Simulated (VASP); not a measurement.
## A single sheet of Bi2Te2PbS2: what the settings do to the level below the vacuum

How far does the level below the vacuum of a single sheet of Bi2Te2PbS2 depend on the numerical settings, and how far on the functional?

Program: VASP 6.6.1. Level of theory: PBEsol; plane waves and PAW (Te, Bi, S, Pb), in the first sound run; inputs show where later runs differ. Results are calculated unless marked as measured.

**1. Starting point**

The cell holds 7 atoms: 2 Te, 2 Bi, 2 S and 1 Pb. Its edges and angles: a = 4.270 Å, b = 4.270 Å, c = 25.454 Å, α = 90.0°, β = 90.0°, γ = 120.0°. It derives from Bi2Te2PbS2 (Aleksite 7 layer). 1 sheet cut from a layered arrangement of the crystal. Vacuum lies along c.

As a file:

```
Te Bi S Pb
1.0
     4.27010    0.00000    0.00000
    -2.13505    3.69802    0.00000
     0.00000    0.00000   25.45400
Te Bi S Pb
2 2 2 1
Direct
  0.66667 0.33333 0.70535
  0.66667 0.33333 0.29465
  0.00000 0.00000 0.63539
  0.33333 0.66667 0.36461
  0.33333 0.66667 0.56667
  0.00000 0.00000 0.43333
  0.66667 0.33333 0.50000
```

**2. The base run**

The base run sets the number that all others are held against.

INCAR reads:

```
SYSTEM = Bi2Te2PbS2
PREC = Normal
ENCUT = 350
EDIFF = 1E-06
NELM = 120
ISMEAR = 0
SIGMA = 0.05
LREAL = .FALSE.
ALGO = Normal
GGA = PS
NBANDS = 26
LORBIT = 11
LWAVE = .FALSE.
LCHARG = .FALSE.
KPAR = 4
IDIPOL = 3
LDIPOL = .TRUE.
DIPOL = 0.5 0.5 0.5
LVHAR = .TRUE.
LVACPOTAV = .TRUE.
NEDOS = 1500
```

POSCAR reads:

```
Bi2Te2PbS2
1.0
    4.2701000000      0.0000000000      0.0000000000
   -2.1350500000      3.6980150770      0.0000000000
    0.0000000000      0.0000000000     25.4540012116
Te Bi S Pb
2 2 2 1
Direct
    0.6666666670      0.3333333330      0.7053508430
    0.6666666670      0.3333333330      0.2946491570
    0.0000000000      0.0000000000      0.6353922640
    0.3333333330      0.6666666670      0.3646077360
    0.3333333330      0.6666666670      0.5666720770
    0.0000000000      0.0000000000      0.4333279230
    0.6666666670      0.3333333330      0.5000000000
```

KPOINTS reads:

```
Automatic mesh
0
Gamma
9 9 1
0 0 0
```

The projector-augmented-wave data sets are Te, Bi, S and Pb (PBE family, release 64).

Started as:

```sh
mpirun -np 4 vasp_std
```

What it wrote:

```text
[banner, memory and clock lines left out]
running    4 mpi-ranks, on    1 nodes
 distrk:  each k-point on    1 cores,    4 groups
 distr:  one band on    1 cores,    1 groups

 POSCAR found type information on POSCAR TeBiS Pb
 POSCAR found :  4 types and       7 ions
|                                                                             |
|               ----> ADVICE to this user running VASP <----                  |
|                                                                             |
|     You enforced a specific xc type in the INCAR file but a different       |
|     [... a line on the potential file left out ...]
|     I HOPE YOU KNOW WHAT YOU ARE DOING!                                     |
|                                                                             |

 LDA part: xc-table for (Slater+PW92), standard interpolation
 POSCAR, INCAR and KPOINTS ok, starting setup
 FFT: planning ... GRIDC
 FFT: planning ... GRID_SOFT
 FFT: planning ... GRID
 WAVECAR not read
 entering main loop
       N       E                     dE             d eps       ncg     rms          rms(c)
DAV:   1     0.214001924624E+03    0.21400E+03   -0.10469E+04   624   0.804E+02
DAV:   2    -0.133103833933E+01   -0.21533E+03   -0.21082E+03   928   0.162E+02
DAV:   3    -0.303617489006E+02   -0.29031E+02   -0.28729E+02   760   0.651E+01
DAV:   4    -0.318313192633E+02   -0.14696E+01   -0.14653E+01   964   0.162E+01
DAV:   5    -0.318531951913E+02   -0.21876E-01   -0.21860E-01   904   0.225E+00    0.122E+01
DAV:   6    -0.307664862712E+02    0.10867E+01   -0.25742E+00   828   0.726E+00    0.781E+00
DAV:   7    -0.308059557537E+02   -0.39469E-01   -0.10613E+00   738   0.416E+00    0.243E+00
DAV:   8    -0.307789170947E+02    0.27039E-01   -0.14061E-01   838   0.177E+00    0.117E+00
DAV:   9    -0.307793363183E+02   -0.41922E-03   -0.18853E-02   788   0.638E-01    0.498E-01
DAV:  10    -0.307793356965E+02    0.62184E-06   -0.27239E-03   856   0.293E-01    0.207E-01
DAV:  11    -0.307792575014E+02    0.78195E-04   -0.30515E-04   868   0.997E-02    0.662E-02
DAV:  12    -0.307792430464E+02    0.14455E-04   -0.29674E-04   782   0.725E-02    0.364E-02
DAV:  13    -0.307792518190E+02   -0.87726E-05   -0.33408E-05   822   0.272E-02    0.235E-02
DAV:  14    -0.307792657022E+02   -0.13883E-04   -0.15824E-05   764   0.176E-02    0.455E-03
DAV:  15    -0.307792732664E+02   -0.75642E-05   -0.20974E-06   512   0.683E-03    0.373E-03
DAV:  16    -0.307793013251E+02   -0.28059E-04   -0.54650E-06   626   0.770E-03    0.512E-03
DAV:  17    -0.307793131375E+02   -0.11812E-04   -0.30887E-06   660   0.589E-03    0.555E-03
DAV:  18    -0.307793179853E+02   -0.48477E-05   -0.23469E-07   442   0.225E-03    0.369E-03
DAV:  19    -0.307793325731E+02   -0.14588E-04   -0.10134E-06   552   0.325E-03    0.262E-03
DAV:  20    -0.307793355494E+02   -0.29764E-05   -0.95289E-08   376   0.140E-03    0.167E-03
DAV:  21    -0.307793401947E+02   -0.46452E-05   -0.42953E-08   402   0.776E-04    0.880E-04
DAV:  22    -0.307793456352E+02   -0.54405E-05   -0.87274E-08   496   0.778E-04    0.735E-04
DAV:  23    -0.307793466892E+02   -0.10541E-05   -0.21207E-08   360   0.477E-04    0.396E-04
DAV:  24    -0.307793471757E+02   -0.48652E-06   -0.16865E-08   364   0.406E-04
|                                                                             |
|           W    W    AA    RRRRR   N    N  II  N    N   GGGG   !!!           |
|           W    W   A  A   R    R  NN   N  II  NN   N  G    G  !!!           |
|           W    W  A    A  R    R  N N  N  II  N N  N  G       !!!           |
|           W WW W  AAAAAA  RRRRR   N  N N  II  N  N N  G  GGG   !            |
|           WW  WW  A    A  R   R   N   NN  II  N   NN  G    G                |
|           W    W  A    A  R    R  N    N  II  N    N   GGGG   !!!           |
|                                                                             |
|     Did not find any points to average over, which means that no vacuum     |
|     field-free region was found. Please increase the size of  your cell     |
|     in the dimension of the dipole correction to obtain accurate            |
|     workfunction values.                                                    |
|                                                                             |

   1 F= -.30779347E+02 E0= -.30779347E+02  d E =-.320488E-11
```

Elapsed: 17 s, on 4 MPI ranks of AMD EPYC 7R43, shared host; peak memory 0.94 GiB; 66 s of CPU time.

The logs omit lines about the potential files and the build; timing stands in the text.

OUTCAR, selected parts (step 2):

```text
ion  position               nearest neighbor table
   1  0.667  0.333  0.705-   3 3.04   3 3.04   3 3.04
   2  0.667  0.333  0.295-   4 3.04   4 3.04   4 3.04
   3  0.000  0.000  0.635-   5 3.02   5 3.02   5 3.02   1 3.04   1 3.04   1 3.04
   4  0.333  0.667  0.365-   6 3.02   6 3.02   6 3.02   2 3.04   2 3.04   2 3.04
   5  0.333  0.667  0.567-   7 2.99   7 2.99   7 2.99   3 3.02   3 3.02   3 3.02
   6  0.000  0.000  0.433-   7 2.99   7 2.99   7 2.99   4 3.02   4 3.02   4 3.02
   7  0.667  0.333  0.500-   5 2.99   6 2.99   5 2.99   6 2.99   6 2.99   5 2.99

  LATTYP: Found a hexagonal cell.
 ALAT       =     4.2701000000
 C/A-ratio  =     5.9609848040

 Subroutine GETGRP returns: Found 12 space group operations
 (whereof  6 operations were pure point group operations)

The static configuration has the point symmetry C_3v.
 The point group associated with its full space group is D_3d.

 Found     12 irreducible k-points:

   k-points           NKPTS =     12   k-points in BZ     NKDIM =     12   number of bands    NBANDS=     26

   dimension x,y,z NGX =    20 NGY =   20 NGZ =  120
   dimension x,y,z NGXF=    40 NGYF=   40 NGZF=  240

   ENCUT  =  350.0 eV  25.72 Ry    5.07 a.u.   6.51  6.51 38.83*2*pi/ulx,y,z

   NELECT =      38.0000    total number of electrons

 k-points in reciprocal lattice and weights: Automatic mesh
   0.00000000  0.00000000  0.00000000       0.012
   0.11111111  0.00000000  0.00000000       0.074
   0.22222222  0.00000000  0.00000000       0.074
   0.33333333  0.00000000  0.00000000       0.074
   0.44444444  0.00000000  0.00000000       0.074
   0.11111111  0.11111111  0.00000000       0.074
   0.22222222  0.11111111  0.00000000       0.148
   0.33333333  0.11111111  0.00000000       0.148
   0.44444444  0.11111111  0.00000000       0.074
   0.22222222  0.22222222  0.00000000       0.074
   0.33333333  0.22222222  0.00000000       0.148
   0.33333333  0.33333333  0.00000000       0.025

 dipolmoment           0.000000      0.000000     -0.000002 electrons x Angstroem

 average (electrostatic) potential at core
       1 -93.6475       2 -93.6475       3 -66.9212       4 -66.9212       5 -90.9574
       6 -90.9574       7 -47.0925

 E-fermi :  -0.1941

 k-point     1 :       0.0000    0.0000    0.0000
  band No.  band energies     occupation
    ...
     15      -0.7629      2.00000
     16      -0.7629      2.00000
     17      -0.7049      2.00000
     18      -0.7049      2.00000
     19      -0.5437      2.00000
     20       0.4968      0.00000
     21       1.4453      0.00000
     22       1.6326      0.00000
     23       1.6326      0.00000
     24       2.0209      0.00000
    ...

 k-point     2 :       0.1111    0.0000    0.0000
  band No.  band energies     occupation
    ...
     15      -1.0070      2.00000
     16      -0.8592      2.00000
     17      -0.7764      2.00000
     18      -0.5475      2.00000
     19      -0.4620      2.00000
     20       1.0325      0.00000
     21       1.6241      0.00000
     22       1.8295      0.00000
     23       1.8329      0.00000
     24       2.2122      0.00000
    ...

 k-point     3 :       0.2222    0.0000    0.0000
  band No.  band energies     occupation
    ...
     15      -1.4331      2.00000
     16      -1.1183      2.00000
     17      -0.9052      2.00000
     18      -0.7326      2.00000
     19      -0.4928      2.00000
     20       1.2885      0.00000
     21       1.7591      0.00000
     22       2.1787      0.00000
     23       2.5855      0.00000
     24       2.5964      0.00000
    ...

  Total       -2.7155519     -2.7155519     -2.0121050      0.0000000      0.0000000      0.0000000
  in kB      -10.8244518    -10.8244518     -8.0204445      0.0000000      0.0000000      0.0000000
  external PRESSURE =      -9.8897827 kB  Pullay stress =       0.0000000 kB

  energy-cutoff  :      350.00
  volume of cell :      401.94
      direct lattice vectors                 reciprocal lattice vectors
     4.270100000  0.000000000  0.000000000     0.234186553  0.135207669  0.000000000
    -2.135050000  3.698015077  0.000000000     0.000000000  0.270415339  0.000000000
     0.000000000  0.000000000 25.454001212     0.000000000  0.000000000  0.039286554

 POSITION                                       TOTAL-FORCE (eV/Angst)
 -----------------------------------------------------------------------------------
      2.13505      1.23267     17.95400         0.000000     -0.000000     -0.168089
      2.13505      1.23267      7.50000        -0.000000     -0.000000      0.168089
      0.00000      0.00000     16.17328         0.000000     -0.000000     -0.037037
     -0.00000      2.46534      9.28073        -0.000000      0.000000      0.037037
     -0.00000      2.46534     14.42407         0.000000     -0.000000      0.005551
      0.00000      0.00000     11.02993        -0.000000      0.000000     -0.005551
      2.13505      1.23267     12.72700         0.000000     -0.000000      0.000000
 -----------------------------------------------------------------------------------
    total drift:                               -0.000002      0.000001     -0.000081

  FREE ENERGIE OF THE ION-ELECTRON SYSTEM (eV)
  ---------------------------------------------------
  free  energy   TOTEN  =       -30.7793471757 eV

  energy  without entropy=      -30.7793471757  energy(sigma->0) =      -30.77934718

 vacuum level on the upper side and lower side of the slab         5.179         5.179

 total charge
# of ion       s       p       d       tot
------------------------------------------
    1        1.396   1.937   0.019   3.352
    2        1.396   1.937   0.019   3.352
    3        1.810   1.547   0.139   3.496
    4        1.810   1.547   0.139   3.496
    5        1.351   2.290   0.000   3.640
    6        1.351   2.290   0.000   3.640
    7        1.801   0.941   0.119   2.862
--------------------------------------------------
tot         10.915  12.489   0.436  23.840

[... 3 further parts left out ...]
```

The gap is read on the k-mesh alone, so it is an upper bound where the band edges lie off the mesh. The PAW data sets were made with PBE, which is usual practice but a small mismatch for other functionals. The data sets Bi and Pb keep the semicore shell frozen, which is cheaper and a little less accurate.

This step gave:

- electronic cycles: 24
- electrons: 38
- free energy (TOTEN): -30.78 eV
- Fermi energy: -0.1941 eV
- labelled metallic, from the levels on this mesh: no
- dipole moment: 0, 0, -2.00e-6 e·Å
- vacuum levels: 5.179, 5.179 eV
- ionisation potentials of the upper and lower face: 5.599, 5.599 eV
- electron affinities of the upper and lower face: 4.682, 4.682 eV
- highest filled level below the vacuum: 5.599 eV
- gap on the k-mesh: 0.9163 eV
- least direct gap on the k-mesh: 1.040 eV

The planar average of the electrostatic potential oscillates, so the rows of the table below give means over windows of 1 Å about each position, cut where the curve ends. Its maxima inside the range that stand out by 2 % of the span (Å: eV): 8.4: -3.65, 10.3: -0.934, 11.8: -1.32, 13.7: -1.32, 15.2: -0.934, 17.1: -3.65. Its minima: 7.5: -10.8, 9.2: -8.92, 11.0: -6.03, 12.7: -5.19, 14.4: -6.03, 16.2: -8.92, 17.9: -10.8.

Zero at the Fermi level. Table of planar average of the electrostatic potential by height; means over each step:

```csv
height (Å),planar average of the electrostatic potential (eV)
0,5.37
1,5.37
2,5.37
3,5.37
4,5.37
5,5.32
6,4.46
7,-4.84
8,-7.06
9,-7.36
10,-3.75
11,-4.59
12,-2.73
13,-4.21
14,-3.50
15,-2.87
16,-7.45
17,-5.34
18,-9.00
19,1.92
20,5.18
21,5.36
22,5.37
23,5.37
24,5.37
25,5.37
```

Density of states in the PAW spheres, an atom over height of the layer and energy from the Fermi level.

Values in states/eV, 22 rows by 7 columns, each cell a mean:
```
0.00 0.00 0.00 0.00 0.00 0.00 0.00
0.03 0.01 0.03 0.02 0.03 0.01 0.03
0.85 0.38 0.82 0.42 0.82 0.38 0.85
0.70 0.30 0.55 0.20 0.55 0.30 0.70
0.92 0.36 0.74 0.33 0.74 0.36 0.92
0.68 0.37 0.53 0.37 0.53 0.37 0.68
0.47 0.41 0.59 0.36 0.59 0.41 0.47
0.37 0.52 0.58 0.31 0.58 0.52 0.37
0.33 0.60 0.62 0.29 0.62 0.60 0.33
0.25 0.50 0.49 0.29 0.49 0.50 0.25
0.21 0.42 0.35 0.22 0.35 0.42 0.21
0.18 0.37 0.28 0.22 0.28 0.37 0.18
0.07 0.18 0.18 0.18 0.18 0.18 0.07
0.02 0.06 0.06 0.06 0.06 0.06 0.02
0.00 0.00 0.00 0.00 0.00 0.00 0.00
0.00 0.00 0.00 0.00 0.00 0.00 0.00
0.00 0.00 0.00 0.00 0.00 0.00 0.00
0.00 0.00 0.00 0.00 0.00 0.00 0.00
0.01 0.01 0.04 0.18 0.04 0.01 0.01
0.01 0.02 0.09 0.53 0.09 0.02 0.01
0.01 0.02 0.12 1.51 0.12 0.02 0.01
0.00 0.01 0.06 1.19 0.06 0.01 0.00
```
Columns: height of the layer (Å) from 7.5 to 18; rows upwards: energy from the Fermi level (eV) from -7.9 to 0.5.

Force by atom:

```csv
atom,x (eV/Å),y (eV/Å),z (eV/Å),size
Te1,0.000,0.000,-0.168,0.168
Te2,0.000,0.000,0.168,0.168
Bi3,0.000,0.000,-0.037,0.037
Bi4,0.000,0.000,0.037,0.037
S5,0.000,0.000,0.006,0.006
S6,0.000,0.000,-0.006,0.006
Pb7,0.000,0.000,0.000,0.000
```

The highest filled level lies 5.60 eV below the vacuum at the upper face.

Only the dipole across the slab is computed (IDIPOL = 3); zeros along the plane are no results.

The map of layer states is cut here 0.5 eV above the Fermi level, so it leaves out the states above that.

(Continued in part 2 of 5.)

[Lines on the potential files, build, host, timing and source positions are cut from VASP's logs without a mark.]

[Logs are printed without paths, hosts, clocks, repeated set-up lines and the standing remarks that a program may print on its own settings, such as how far it seeks lower states.]

[Hosts, paths, dates, database ids (printed as entryN), source tags and the programs' standing remarks are cut or masked in the printed files.]

[In band tables of VASP the shares of atoms and orbitals are scaled to a sum of 1 inside the atoms' spheres.]

[Runs that stopped without an error message from VASP are left out.]
